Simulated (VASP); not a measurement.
# Na4Nb4PtO12 in VASP: single point with PBE+D3(BJ)

Aim: the single point of Na4Nb4PtO12 with PBE+D3(BJ).

All numbers are computed with VASP 6.6.1; they aren't measurements. Logs are shortened: lines on timing, memory, paths and dates and some standing lists are left out, and cuts for length are marked.

### 1 The structure

The cell holds a slab with vacuum, 21 atoms: a = 5.524 Å, b = 7.812 Å, c = 15.143 Å, α = 90.00°, β = 90.00°, γ = 90.00°.

### 2 Single point, PBE+D3(BJ)

File INCAR:

```
PREC = Accurate
ENCUT = 520
EDIFF = 1E-6
ISMEAR = -1
SIGMA = 0.02
LREAL = Auto
LASPH = True
NELM = 100
ALGO = Fast
ISIF = 2
LWAVE = False
LCHARG = False
GGA = PE
IVDW = 12
NBANDS = 97
```

File KPOINTS:

```
Automatic mesh
0
Gamma
  2 2 1
```

File POSCAR:

```
Na4Nb4PtO12
1.0
    5.5239180000      0.0000000000      0.0000000000
    0.0000000000      7.8120000000      0.0000000000
    0.0000000000      0.0000000000     15.1429390000
Na Nb O Pt
4 4 12 1
Direct
    0.0000000000      0.0000000000      0.0660374000
    0.5068909701      0.0000084251      0.3380617519
    0.0000000000      0.5000000000      0.0660374000
    0.5911274736      0.5000061868      0.2538556600
    0.5000000000      0.2500000000      0.0660374000
    1.0575258745      0.2558035524      0.2723430574
    0.5000000000      0.7500000000      0.0660374000
    1.0575177025      0.7442300677      0.2723451206
    0.5000000000      0.0000000000      0.0660374000
    0.8287692165      0.2487866217      0.0694023791
    0.3555814537      0.2580453816      0.1717438841
    1.1034253989     -0.0000015252      0.2459063179
    0.2252962817      0.2491611061      0.3831075718
    0.7468202085      0.2340551946      0.2984709481
    0.5000000000      0.5000000000      0.0660374000
    0.8287700503      0.7512138624      0.0694041142
    0.3555907571      0.7419550441      0.1717443342
    1.0120526118      0.5000024790      0.2178717457
    0.2252774758      0.7508507781      0.3831113756
    0.7468114905      0.7659578402      0.2984761252
    0.2226945339      0.5000052920      0.3876492052
```

Potentials or basis: VASP PAW PBE potentials, release 64 (Na_pv, Nb_sv, O, Pt).

Started as:

```bash
$ cat potpaw_PBE.64/Na_pv/POTCAR potpaw_PBE.64/Nb_sv/POTCAR potpaw_PBE.64/O/POTCAR potpaw_PBE.64/Pt/POTCAR > POTCAR
$ mpirun -np 1 vasp_std > vasp.out
```

OUTCAR:

```text
PREC = Accurate
   ENCUT = 520
   EDIFF = 1E-6
   ISMEAR = -1
   LREAL = Auto
   LASPH = True
   NELM = 100
   ISIF = 2
   GGA = PE
   IVDW = 12
 IVDW          = 12

 ion  position               nearest neighbor table
   1  0.000  0.000  0.066-  16 2.16  10 2.16
   2  0.507  0.000  0.338-  20 2.34  14 2.34
   3  0.000  0.500  0.066-  10 2.18  16 2.18  18 2.30
   4  0.591  0.500  0.254-  14 2.35  20 2.35  21 2.87
   5  0.500  0.250  0.066-  11 1.79  10 1.82   9 1.95  15 1.95
   6  0.058  0.256  0.272-  14 1.77  13 1.92  12 2.05  18 2.09  11 2.24  21 2.74
   7  0.500  0.750  0.066-  17 1.79  16 1.82   9 1.95  15 1.95
   8  0.058  0.744  0.272-  20 1.77  19 1.92  12 2.05  18 2.09  17 2.24  21 2.74
   9  0.500  0.000  0.066-   5 1.95   7 1.95
  10  0.829  0.249  0.069-   5 1.82   1 2.16   3 2.18
  11  0.356  0.258  0.172-   5 1.79   6 2.24
  12  0.103  1.000  0.246-   8 2.05   6 2.05
  13  0.225  0.249  0.383-   6 1.92  21 1.96
  14  0.747  0.234  0.298-   6 1.77   2 2.34   4 2.35
  15  0.500  0.500  0.066-   5 1.95   7 1.95
  16  0.829  0.751  0.069-   7 1.82   1 2.16   3 2.18
  17  0.356  0.742  0.172-   7 1.79   8 2.24
  18  0.012  0.500  0.218-   6 2.09   8 2.09   3 2.30
  19  0.225  0.751  0.383-   8 1.92  21 1.96
  20  0.747  0.766  0.298-   8 1.77   2 2.34   4 2.35
  21  0.223  0.500  0.388-  13 1.96  19 1.96   6 2.74   8 2.74   4 2.87

  LATTYP: Found a simple orthorhombic cell.
 ALAT       =     5.5239180000
 B/A-ratio  =     1.4142136071
 C/A-ratio  =     2.7413402951

  Lattice vectors:

 A1 = (   5.5239180000,   0.0000000000,   0.0000000000)
 A2 = (   0.0000000000,   7.8120000000,   0.0000000000)
 A3 = (   0.0000000000,   0.0000000000,  15.1429390000)

Analysis of symmetry for initial positions (statically):
=====================================================================
 Subroutine PRICEL returns:
 Original cell was already a primitive cell.

 Routine SETGRP: Setting up the symmetry group for a
 simple orthorhombic supercell.

 Subroutine GETGRP returns: Found  1 space group operations
 (whereof  1 operations were pure point group operations)
 out of a pool of  8 trial point group operations.

The static configuration has the point symmetry C_1 .

Analysis of symmetry for dynamics (positions and initial velocities):
=====================================================================
 Subroutine PRICEL returns:
 Original cell was already a primitive cell.

[... 129 lines left out ...]
   NFREE  =      0    steps in history (QN), initial steepest desc. (CG)
   ISIF   =      2    stress and relaxation
   ISYM   =      2    0-nonsym 1-usesym 2-fastsym
   POTIM  = 0.5000    time-step for ionic-motion
   TEBEG  =    0.0;   TEEND  =   0.0 temperature during run
   PSTRESS=    0.0 pullay stress
   NELECT =     162.0000    total number of electrons
   NUPDOWN=      -1.0000    fix difference up-down
   EMIN   =  10.00;   EMAX   =-10.00  energy-range for DOS
   EFERMI =   0.00;   METHOD = LEGACY
   ISMEAR =    -1;   SIGMA  =   0.02  broadening in eV -4-tet -1-fermi 0-gaus
   EFERMI_NEDOS =   21; number of points for ismear=-14 and -15
   IALGO  =     68    algorithm
   IMIX   =      4    mixing-type and parameters
     AMIX     =   0.40;   BMIX     =  1.00
     AMIX_MAG =   1.60;   BMIX_MAG =  1.00
  volume/ion in A,a.u.               =      31.12       209.99
  Fermi-wavevector in a.u.,A,eV,Ry     =   1.028427  1.943444 14.390355  1.057661
  Thomas-Fermi vector in A             =   2.162422
   LORBIT       =      0    0 simple, 1 ext, 2 COOP (PROOUT), +10 PAW based schemes
   GGA     = PE    functional components
   LHFCALC =     F    Hartree Fock is set to
   AEXX    =    0.0000 exact exchange contribution
   IVDW    =    12    specifies the selected vdW correction
   LEPSILON=     F    determine dielectric tensor
   LRPA    =     F    only Hartree local field effects (RPA)
 non-spin polarized calculation
 RMM-DIIS sequential band-by-band and
  energy-cutoff  :      520.00
  volume of cell :      653.46
 maximum number of plane-waves:     17668
 NGX is ok and might be reduce to    42
   NGX = 21   NGY = 29   NGZ = 57

 number of electron     162.0000032 magnetization

 Free energy of the ion-electron system (eV)
  ---------------------------------------------------
  ext. energy  EPLUGINS =         0.00000000
  ---------------------------------------------------
  free energy    TOTEN  =      -152.11886850 eV

  energy without entropy =     -152.09514686  energy(sigma->0) =     -152.10700768

 E-fermi :  -0.4096     XC(G=0):  -5.3334

 val. band max:       -0.4123506902   @ k =   0.5000   0.5000   0.0000
 cond. band min:      -0.3977880261   @ k =   0.5000   0.0000   0.0000
 fundamental gap:      0.0145626641
 Fermi energy:        -0.4096495439

 k-point     1 :       0.0000    0.0000    0.0000
  band No.  band energies     occupation
      1     -56.9664      2.00000
      2     -56.9625      2.00000
      3     -55.8270      2.00000
      4     -55.8240      2.00000
      5     -33.4210      2.00000
      6     -33.4135      2.00000
[... 373 lines left out ...]
     92       2.8333      0.00000
     93       2.8813      0.00000
 [bands above 93 left out]

------------------------ aborting loop because EDIFF is reached ----------------------------------------

 Edisp (eV)   -3.05766

 E8    (eV) :    -1.3201

  FORCE on cell =-STRESS in cart. coord.  units (eV):
  Direction    XX          YY          ZZ          XY          YZ          ZX
  --------------------------------------------------------------------------------------
  -------------------------------------------------------------------------------------
  Total       1.91636    -2.42433    -0.73078     0.00061    -0.00003    -0.02201
  in kB       4.69859    -5.94405    -1.79176     0.00148    -0.00007    -0.05396
  external pressure =       -1.01 kB  Pullay stress =        0.00 kB

 VOLUME and BASIS-vectors are now :
 -----------------------------------------------------------------------------
  energy-cutoff  :      520.00
  volume of cell :      653.46
      direct lattice vectors                 reciprocal lattice vectors
     5.523918000  0.000000000  0.000000000     0.181030928  0.000000000  0.000000000
     0.000000000  7.812000000  0.000000000     0.000000000  0.128008193  0.000000000
     0.000000000  0.000000000 15.142939000     0.000000000  0.000000000  0.066037379

 POSITION                                       TOTAL-FORCE (eV/Angst)
 -----------------------------------------------------------------------------------
      0.00000      0.00000      1.00000         0.154656      0.000026      0.703271
      2.80002      0.00007      5.11925        -0.006898      0.000011      0.002335
      0.00000      3.90600      1.00000         0.106483     -0.000001      0.507470
      3.26534      3.90605      3.84412        -0.008925     -0.000003     -0.002627
      2.76196      1.95300      1.00000         1.155049     -0.146718      1.545173
      0.31777      1.99834      4.12407         0.055288      0.001326     -0.039526
[... 13 lines left out ...]
      4.12533      5.98366      4.51981        -0.044661      0.011084      0.018701
      1.23015      3.90604      5.87015         0.003689      0.000188      0.020674
 -----------------------------------------------------------------------------------
    total drift:                                0.006012      0.000426      0.027406

  FREE ENERGIE OF THE ION-ELECTRON SYSTEM (eV)
  ---------------------------------------------------
  free  energy   TOTEN  =      -155.1765322190 eV

  energy  without entropy=     -155.1528105767  energy(sigma->0) =     -155.16467140
```

OSZICAR:

```text
N       E                     dE             d eps       ncg     rms          rms(c)
DAV:   1     0.191959516927E+04    0.19196E+04   -0.81386E+04   880   0.155E+03
DAV:   2     0.856720331448E+02   -0.18339E+04   -0.17703E+04   944   0.502E+02
DAV:   3    -0.177436789380E+03   -0.26311E+03   -0.26132E+03  1096   0.193E+02
DAV:   4    -0.191824365718E+03   -0.14388E+02   -0.14284E+02  1280   0.490E+01
[... 26 lines left out ...]
RMM:  31    -0.152118866205E+03   -0.31380E-05   -0.38387E-05  1088   0.168E-02    0.647E-02
RMM:  32    -0.152118867544E+03   -0.13389E-05   -0.25893E-05  1053   0.147E-02    0.605E-02
RMM:  33    -0.152118868031E+03   -0.48711E-06   -0.15960E-05   986   0.124E-02    0.570E-02
RMM:  34    -0.152118868386E+03   -0.35476E-06   -0.10204E-05   910   0.105E-02    0.549E-02
RMM:  35    -0.152118868503E+03   -0.11679E-06   -0.74411E-06   842   0.928E-03
   1 F= -.15517653E+03 E0= -.15516467E+03  d E =-.237216E-01
```

stdout:

```text
POSCAR found type information on POSCAR NaNbO Pt
 POSCAR found :  4 types and      21 ions
 scaLAPACK will be used
 LDA part: xc-table for (Slater+PW92), standard interpolation
 POSCAR, INCAR and KPOINTS ok, starting setup
 FFT: planning ... GRIDC
 FFT: planning ... GRID_SOFT
 FFT: planning ... GRID
 WAVECAR not read
 entering main loop
WARNING in EDDRMM: call to ZHEGV failed, returncode =   6  3     59
WARNING in EDDRMM: call to ZHEGV failed, returncode =   8  4     44
WARNING in EDDRMM: call to ZHEGV failed, returncode =   8  4     23
WARNING in EDDRMM: call to ZHEGV failed, returncode =   6  3     60
WARNING in EDDRMM: call to ZHEGV failed, returncode =   6  3     22
WARNING in EDDRMM: call to ZHEGV failed, returncode =   6  3     26
WARNING in EDDRMM: call to ZHEGV failed, returncode =   8  4     69
WARNING in EDDRMM: call to ZHEGV failed, returncode =   8  4     76
WARNING in EDDRMM: call to ZHEGV failed, returncode =   6  3     47
WARNING in EDDRMM: call to ZHEGV failed, returncode =   8  4     48
WARNING in EDDRMM: call to ZHEGV failed, returncode =   8  4     72
WARNING in EDDRMM: call to ZHEGV failed, returncode =   8  4     46
WARNING in EDDRMM: call to ZHEGV failed, returncode =   6  3     47
WARNING in EDDRMM: call to ZHEGV failed, returncode =   6  3     51
WARNING in EDDRMM: call to ZHEGV failed, returncode =   8  4     53
WARNING in EDDRMM: call to ZHEGV failed, returncode =   6  3     73
WARNING in EDDRMM: call to ZHEGV failed, returncode =   6  3     74
WARNING in EDDRMM: call to ZHEGV failed, returncode =   8  4     41
WARNING in EDDRMM: call to ZHEGV failed, returncode =   6  3     50
```

Wall time 10 min (1 thread of AMD EPYC 9R45 (Zen 5), shared host); peak memory 0.69 GiB.

Results:

```
Free energy                : -155.1765 eV
Largest force              : 2.598 eV/Å
Band gap on the k mesh     : none (metal or under the smearing width)
Dispersion energy per atom : -0.146 eV
```

Forces in eV/Å, atoms in the order of the input:
```
Na   0.155  0.000  0.703
Na  -0.007  0.000  0.002
Na   0.106  0.000  0.507
Na  -0.009  0.000 -0.003
Nb   1.155 -0.147  1.545
Nb   0.055  0.001 -0.040
Nb   1.155  0.147  1.545
Nb   0.056 -0.001 -0.040
O   -1.497  0.000 -2.032
O    0.022  0.005  0.001
O   -0.023  0.004  0.045
O   -0.006  0.000  0.000
O    0.001 -0.069  0.004
O   -0.045 -0.011  0.018
O   -1.089  0.000 -2.358
O    0.023 -0.005  0.001
O   -0.023 -0.005  0.046
O    0.011  0.000  0.009
O    0.001  0.069  0.004
O   -0.045  0.011  0.019
Pt   0.004  0.000  0.021
```

Levels at points of the mesh, in eV from the Fermi level:
```tsv
k point	band 78	band 79	band 80	band 81	band 82	band 83	band 84	band 85
(0.00, 0.00, 0.00)	-0.99	-0.76	-0.68	-0.23	-0.05	0.37	0.48	1.61
(0.50, 0.00, 0.00)	-1.02	-0.70	-0.70	0.01	0.37	0.56	0.68	1.70
(0.00, 0.50, 0.00)	-1.07	-0.90	-0.87	-0.07	0.04	0.05	1.44	1.44
(0.50, 0.50, 0.00)	-1.03	-0.86	-0.85	0.00	0.47	0.47	1.59	1.61
```

Caveat: the k mesh is coarse (spacing up to 0.57 Å⁻¹), so the values aren't converged. The run has no spin-orbit coupling, so splittings on Pt are missing.
